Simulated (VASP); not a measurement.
# Li3Zn (I4/mmm) in VASP: single point with r2SCAN

Aim: the single point of Li3Zn with r2SCAN.

Program: VASP 6.6.1. These are calculated values, not measurements. Logs are shortened: lines on timing, memory, paths and dates and some standing lists are left out, and cuts for length are marked.

**1. The cell of the first run**

It takes space group I4/mmm (No. 139, tetragonal). The conventional cell has a = 4.284 Å, b = 4.284 Å, c = 6.964 Å, α = 90.00°, β = 90.00°, γ = 90.00°. Within 3.6 Å of Li (site symmetry -4m2) lie 10 Li at 2.76 to 3.48 Å and 4 Zn at 2.76 Å. Within 3.6 Å of Li (site symmetry 4/mmm) lie 8 Li at 2.76 Å and 6 Zn at 3.03 to 3.48 Å. Zn (site symmetry 4/mmm) has 14 Li at 2.76 to 3.48 Å within 3.6 Å.

**2. Single point, r2SCAN**

File POSCAR:

```
Li3Zn
1.0
   -2.1418209200      2.1418209200      3.4818171900
    2.1418209200     -2.1418209200      3.4818171900
    2.1418209200      2.1418209200     -3.4818171900
Li Zn
3 1
Direct
    0.7500000007      0.2500000007      0.5000000000
    0.2500000007      0.7500000007      0.5000000000
    0.5000000000      0.5000000000      0.0000000000
    0.0000000000      0.0000000000      0.0000000000
```

File INCAR.step1:

```
SYSTEM = Li3Zn
PREC     = Accurate       ! precision mode
ENCUT    = 520            ! plane-wave cutoff, eV
ISMEAR   = 1              ! smearing method
SIGMA    = 0.15           ! smearing width, eV
LREAL    = .FALSE.        ! projectors in reciprocal space
LASPH    = .TRUE.         ! aspherical terms in the spheres
NELM     = 60             ! most SCF steps
NBANDS   = 18             ! bands
GGA      = PE             ! functional
ALGO     = Normal         ! electronic algorithm
EDIFF    = 1E-4           ! SCF threshold, eV
LWAVE    = .TRUE.         ! write WAVECAR
LCHARG   = .FALSE.        ! write CHGCAR
```

File INCAR.step2:

```
SYSTEM = Li3Zn
PREC     = Accurate       ! precision mode
ENCUT    = 520            ! plane-wave cutoff, eV
EDIFF    = 1E-6           ! SCF threshold, eV
ISMEAR   = 1              ! smearing method
SIGMA    = 0.15           ! smearing width, eV
LREAL    = .FALSE.        ! projectors in reciprocal space
LASPH    = .TRUE.         ! aspherical terms in the spheres
NELM     = 60             ! most SCF steps
ALGO     = Normal         ! electronic algorithm
ISIF     = 2              ! what is computed and relaxed
LWAVE    = .FALSE.        ! write WAVECAR
LCHARG   = .FALSE.        ! write CHGCAR
METAGGA  = R2SCAN         ! meta-GGA
LMIXTAU  = .TRUE.       
NBANDS   = 18             ! bands
ISTART   = 1
```

File KPOINTS:

```
regular mesh
0
G
  10 10 10
  0 0 0
```

Potentials or basis: VASP PAW PBE potentials, release 64 (Li_sv, Zn).

The run is started by

```
$ cat potpaw_PBE.64/Li_sv/POTCAR potpaw_PBE.64/Zn/POTCAR > POTCAR
$ cp INCAR.step1 INCAR
$ mpirun -np 1 vasp_std > vasp.out
$ cp INCAR.step2 INCAR
$ mpirun -np 1 vasp_std > vasp.out
```

OUTCAR:

```text
SYSTEM = Li3Zn
   PREC = Accurate
   ENCUT = 520
   EDIFF = 1E-6
   ISMEAR = 1
   LREAL = .FALSE.
   LASPH = .TRUE.
   NELM = 60
   ISIF = 2
   METAGGA = R2SCAN
   ISTART = 1

 ion  position               nearest neighbor table
   1  0.750  0.250  0.500-   4 2.76   4 2.76   4 2.76   4 2.76
   2  0.250  0.750  0.500-   4 2.76   4 2.76   4 2.76   4 2.76
   3  0.500  0.500  0.000-
   4  0.000  0.000  0.000-   1 2.76   2 2.76   1 2.76   2 2.76   1 2.76   2 2.76   1 2.76   2 2.76

  LATTYP: Found a body centered tetragonal cell.
 ALAT       =     4.2836418400
 C/A-ratio  =     1.6256341310

  Lattice vectors:

 A1 = (  -2.1418209200,   2.1418209200,   3.4818171900)
 A2 = (   2.1418209200,  -2.1418209200,   3.4818171900)
 A3 = (   2.1418209200,   2.1418209200,  -3.4818171900)

Analysis of symmetry for initial positions (statically):
=====================================================================
 Subroutine PRICEL returns:
 Original cell was already a primitive cell.

 Routine SETGRP: Setting up the symmetry group for a
 body centered tetragonal supercell.

 Subroutine GETGRP returns: Found 16 space group operations
 (whereof 16 operations were pure point group operations)
 out of a pool of 16 trial point group operations.

The static configuration has the point symmetry D_4h.

Analysis of symmetry for dynamics (positions and initial velocities):
=====================================================================
 Subroutine PRICEL returns:
 Original cell was already a primitive cell.

 Routine SETGRP: Setting up the symmetry group for a
 body centered tetragonal supercell.

 Subroutine GETGRP returns: Found 16 space group operations
 (whereof 16 operations were pure point group operations)
 out of a pool of 16 trial point group operations.

The dynamic configuration has the point symmetry D_4h.

 Subroutine INISYM returns: Found 16 space group operations
 (whereof 16 operations are pure point group operations),
 and found     1 'primitive' translations

----------------------------------------------------------------------------------------

                                     Primitive cell

  volume of cell :      63.8899

  direct lattice vectors                    reciprocal lattice vectors
    -2.141820920  2.141820920  3.481817190     0.000000000  0.233446221  0.143603174
     2.141820920 -2.141820920  3.481817190     0.233446221  0.000000000  0.143603174
     2.141820920  2.141820920 -3.481817190     0.233446221  0.233446221  0.000000000

  length of vectors
     4.614958792  4.614958792  4.614958792     0.274078474  0.274078474  0.330142812

  position of ions in fractional coordinates (direct lattice)
     0.750000001  0.250000001  0.500000000
     0.250000001  0.750000001  0.500000000
     0.500000000  0.500000000  0.000000000
     0.000000000  0.000000000  0.000000000

  ion indices of the primitive-cell ions
   primitive index   ion index
                 1           1
                 2           2
                 3           3
                 4           4

----------------------------------------------------------------------------------------

 KPOINTS: regular mesh

Automatic generation of k-mesh.
 Grid dimensions read from file:
 generate k-points for:   10   10   10

 Generating k-lattice:

  Cartesian coordinates                     Fractional coordinates (reciprocal lattice)
     0.000000000  0.023344622  0.014360317     0.100000000  0.000000000  0.000000000
     0.023344622  0.000000000  0.014360317     0.000000000  0.100000000  0.000000000
     0.023344622  0.023344622  0.000000000     0.000000000  0.000000000  0.100000000

  Length of vectors
     0.027407847  0.027407847  0.033014281

  Shift w.r.t. Gamma in fractional coordinates (k-lattice)
     0.000000000  0.000000000  0.000000000

 Subroutine IBZKPT returns following result:
 ===========================================

 Found    102 irreducible k-points:

 Following reciprocal coordinates:
            Coordinates               Weight
  0.000000  0.000000  0.000000      1.000000
  0.100000  0.000000 -0.000000      8.000000
  0.200000  0.000000 -0.000000      8.000000
  0.300000  0.000000  0.000000      8.000000
  0.400000  0.000000  0.000000      8.000000
  0.500000  0.000000 -0.000000      4.000000
[... 16 lines left out ...]
  0.300000  0.300000  0.000000      8.000000
  0.400000  0.300000  0.000000     16.000000
 [... further k-points ...]
   k-points           NKPTS =    102   k-points in BZ     NKDIM =    102   number of bands    NBANDS=     18
   number of dos      NEDOS =    301   number of ions     NIONS =      4
   total plane-waves  NPLWV =  46656
   dimension x,y,z NGX =    36 NGY =   36 NGZ =   36
   dimension x,y,z NGXF=    72 NGYF=   72 NGZF=   72
   ions per type =               3   1
   NGX,Y,Z   is equivalent  to a cutoff of  12.97, 12.97, 12.97 a.u.
   NGXF,Y,Z  is equivalent  to a cutoff of  25.94, 25.94, 25.94 a.u.
 SYSTEM =  Li3Zn
   PREC   = accura    normal or accurate (medium, high low for compatibility)
   ISTART =      1    job   : 0-new  1-cont  2-samecut
   ICHARG =      0    charge: 1-file 2-atom 10-const
   ISPIN  =      1    spin polarized calculation?
   LNONCOLLINEAR =      F non collinear calculations
   LSORBIT =      F    spin-orbit coupling
   LASPH  =      T    aspherical Exc in radial PAW
   ENCUT  =  520.0 eV  38.22 Ry    6.18 a.u.   8.58  8.58  8.58*2*pi/ulx,y,z
   NELM   =     60;   NELMIN=  2; NELMDL=  0     # of ELM steps
   EDIFF  = 0.1E-05   stopping-criterion for ELM
   LREAL  =      F    real-space projection
   EDIFFG = 0.1E-04   stopping-criterion for IOM
   NSW    =      0    number of steps for IOM
   IBRION =     -1    ionic relax: 0-MD 1-quasi-New 2-CG
   NFREE  =      0    steps in history (QN), initial steepest desc. (CG)
   ISIF   =      2    stress and relaxation
   ISYM   =      2    0-nonsym 1-usesym 2-fastsym
   POTIM  = 0.5000    time-step for ionic-motion
   TEBEG  =    0.0;   TEEND  =   0.0 temperature during run
   PSTRESS=    0.0 pullay stress
   NELECT =      21.0000    total number of electrons
   NUPDOWN=      -1.0000    fix difference up-down
   EMIN   =  10.00;   EMAX   =-10.00  energy-range for DOS
   EFERMI =   0.00;   METHOD = LEGACY
   ISMEAR =     1;   SIGMA  =   0.15  broadening in eV -4-tet -1-fermi 0-gaus
   EFERMI_NEDOS =   21; number of points for ismear=-14 and -15
   IALGO  =     38    algorithm
   IMIX   =      4    mixing-type and parameters
     AMIX     =   0.40;   BMIX     =  1.00
     AMIX_MAG =   1.60;   BMIX_MAG =  1.00
  volume/ion in A,a.u.               =      15.97       107.79
  Fermi-wavevector in a.u.,A,eV,Ry     =   1.129806  2.135024 17.367311  1.276461
  Thomas-Fermi vector in A             =   2.266500
   LORBIT       =      0    0 simple, 1 ext, 2 COOP (PROOUT), +10 PAW based schemes
   METAGGA = R2SCAN    functional components
   LHFCALC =     F    Hartree Fock is set to
   AEXX    =    0.0000 exact exchange contribution
   IVDW    =     0    specifies the selected vdW correction
   LEPSILON=     F    determine dielectric tensor
   LRPA    =     F    only Hartree local field effects (RPA)
 non-spin polarized calculation
 Methfessel and Paxton  Order N= 1 SIGMA  =   0.15
  energy-cutoff  :      520.00
  volume of cell :       63.89
 maximum number of plane-waves:      1738
 NGX is ok and might be reduce to    36
   NGX = 17   NGY = 17   NGZ = 17

 number of electron      20.9999978 magnetization

 Free energy of the ion-electron system (eV)
  ---------------------------------------------------
  ext. energy  EPLUGINS =         0.00000000
  ---------------------------------------------------
  free energy    TOTEN  =       -16.40625645 eV

  energy without entropy =      -16.40701385  energy(sigma->0) =      -16.40650892

 E-fermi :   1.4360     XC(G=0):  -9.2141

 val. band max:        1.4218664668   @ k =  -0.3000   0.3000   0.1000
 cond. band min:       1.4589004620   @ k =  -0.3000   0.2000  -0.0000
 fundamental gap:      0.0370339952
 Fermi energy:         1.4360487658

 k-point     1 :       0.0000    0.0000    0.0000
  band No.  band energies     occupation
      1     -46.3538      2.00000
      2     -46.0714      2.00000
      3     -46.0572      2.00000
      4      -5.8273      2.00000
      5      -5.8063      2.00000
      6      -5.8063      2.00000
[... 10 lines left out ...]
     17       7.9732      0.00000
     18       9.6871      0.00000

 k-point     2 :       0.1000    0.0000   -0.0000
  band No.  band energies     occupation
      1     -46.3537      2.00000
      2     -46.0712      2.00000
      3     -46.0576      2.00000
      4      -5.8235      2.00000
      5      -5.8058      2.00000
      6      -5.8035      2.00000
[... 10 lines left out ...]
     17       8.5624      0.00000
     18       8.9229      0.00000

 k-point     3 :       0.2000    0.0000   -0.0000
  band No.  band energies     occupation
      1     -46.3531      2.00000
      2     -46.0705      2.00000
      3     -46.0587      2.00000
      4      -5.8156      2.00000
      5      -5.8057      2.00000
      6      -5.7971      2.00000
[... 10 lines left out ...]
     17       8.1246      0.00000
     18       8.9327      0.00000

 k-point     4 :       0.3000    0.0000    0.0000
  band No.  band energies     occupation
      1     -46.3525      2.00000
      2     -46.0693      2.00000
      3     -46.0606      2.00000
      4      -5.8107      2.00000
      5      -5.8075      2.00000
      6      -5.7933      2.00000
[... 375 lines left out ...]
      4      -5.8085      2.00000
      5      -5.7974      2.00000
      6      -5.7941      2.00000
[... 10 lines left out ...]
     17       9.7390      0.00000
     18       9.8564      0.00000

 k-point    23 :       0.3000    0.3000    0.0000
  band No.  band energies     occupation
      1     -46.3514      2.00000
      2     -46.0676      2.00000
      3     -46.0631      2.00000
      4      -5.8077      2.00000
      5      -5.7783      2.00000
      6      -5.7774      2.00000
[... 10 lines left out ...]
     17      10.6896      0.00000
     18      11.7826      0.00000

 k-point    24 :       0.4000    0.3000    0.0000
  band No.  band energies     occupation
      1     -46.3512      2.00000
      2     -46.0663      2.00000
      3     -46.0645      2.00000
      4      -5.8120      2.00000
      5      -5.7885      2.00000
      6      -5.7725      2.00000
[... 10 lines left out ...]
     17      10.9282      0.00000
     18      12.6983      0.00000

 [... further k-points ...]

------------------------ aborting loop because EDIFF is reached ----------------------------------------

  FORCE on cell =-STRESS in cart. coord.  units (eV):
  Direction    XX          YY          ZZ          XY          YZ          ZX
  --------------------------------------------------------------------------------------
  -------------------------------------------------------------------------------------
  Total        0.1133581      0.1133581      0.0380539      0.0000000      0.0000000      0.0000000
  in kB        2.8426998      2.8426998      0.9542843      0.0000000      0.0000000      0.0000000
  external PRESSURE =       2.2132280 kB  Pullay stress =       0.0000000 kB

 VOLUME and BASIS-vectors are now :
 -----------------------------------------------------------------------------
  energy-cutoff  :      520.00
  volume of cell :       63.89
      direct lattice vectors                 reciprocal lattice vectors
    -2.141820920  2.141820920  3.481817190     0.000000000  0.233446221  0.143603174
     2.141820920 -2.141820920  3.481817190     0.233446221  0.000000000  0.143603174
     2.141820920  2.141820920 -3.481817190     0.233446221  0.233446221  0.000000000

 POSITION                                       TOTAL-FORCE (eV/Angst)
 -----------------------------------------------------------------------------------
      0.00000      2.14182      1.74091         0.000000     -0.000000     -0.000000
      2.14182      0.00000      1.74091        -0.000000      0.000000      0.000000
      0.00000      0.00000      3.48182        -0.000000     -0.000000     -0.000000
      0.00000      0.00000      0.00000        -0.000000     -0.000000     -0.000000
 -----------------------------------------------------------------------------------
    total drift:                                0.000000      0.000000     -0.000004

  FREE ENERGIE OF THE ION-ELECTRON SYSTEM (eV)
  ---------------------------------------------------
  free  energy   TOTEN  =       -16.4062564509 eV

  energy  without entropy=      -16.4070138456  energy(sigma->0) =      -16.40650892
```

Run time: 8.4 min. Hardware: 1 thread of Oxide Virtual Turin-like, shared host; peak memory 0.25 GiB.

Results:

* Free energy: -16.4063 eV
* Band gap on the k mesh: zero (an odd number of electrons rules out a gap without spin polarisation)

Levels at points of the mesh, in eV from the Fermi level:
| k point | band 7 | band 8 | band 9 | band 10 | band 11 | band 12 | band 13 | band 14 |
| --- | --- | --- | --- | --- | --- | --- | --- | --- |
| (0.00, 0.00, 0.00) | -7.20 | -7.19 | -6.20 | 3.27 | 3.27 | 3.48 | 4.38 | 4.38 |
| (0.50, 0.00, 0.00) | -7.19 | -7.17 | -4.60 | -2.50 | 1.71 | 2.65 | 2.96 | 4.05 |
| (0.50, 0.50, 0.00) | -7.17 | -7.17 | -3.63 | -1.59 | -0.61 | -0.45 | 2.28 | 4.51 |
| (0.50, 0.50, 0.50) | -7.19 | -7.18 | -4.42 | -2.22 | 0.30 | 0.30 | 3.36 | 5.30 |

Caveat: the cutoff is under 1.25 times the usual one of these potentials, so pressure, stress and relaxed cells hold a basis-set (Pulay) error; the PAW data sets were made with another functional, which shifts forces and pressure a little.

The gap in the log of VASP goes by the Fermi energy; the results here count the filled bands.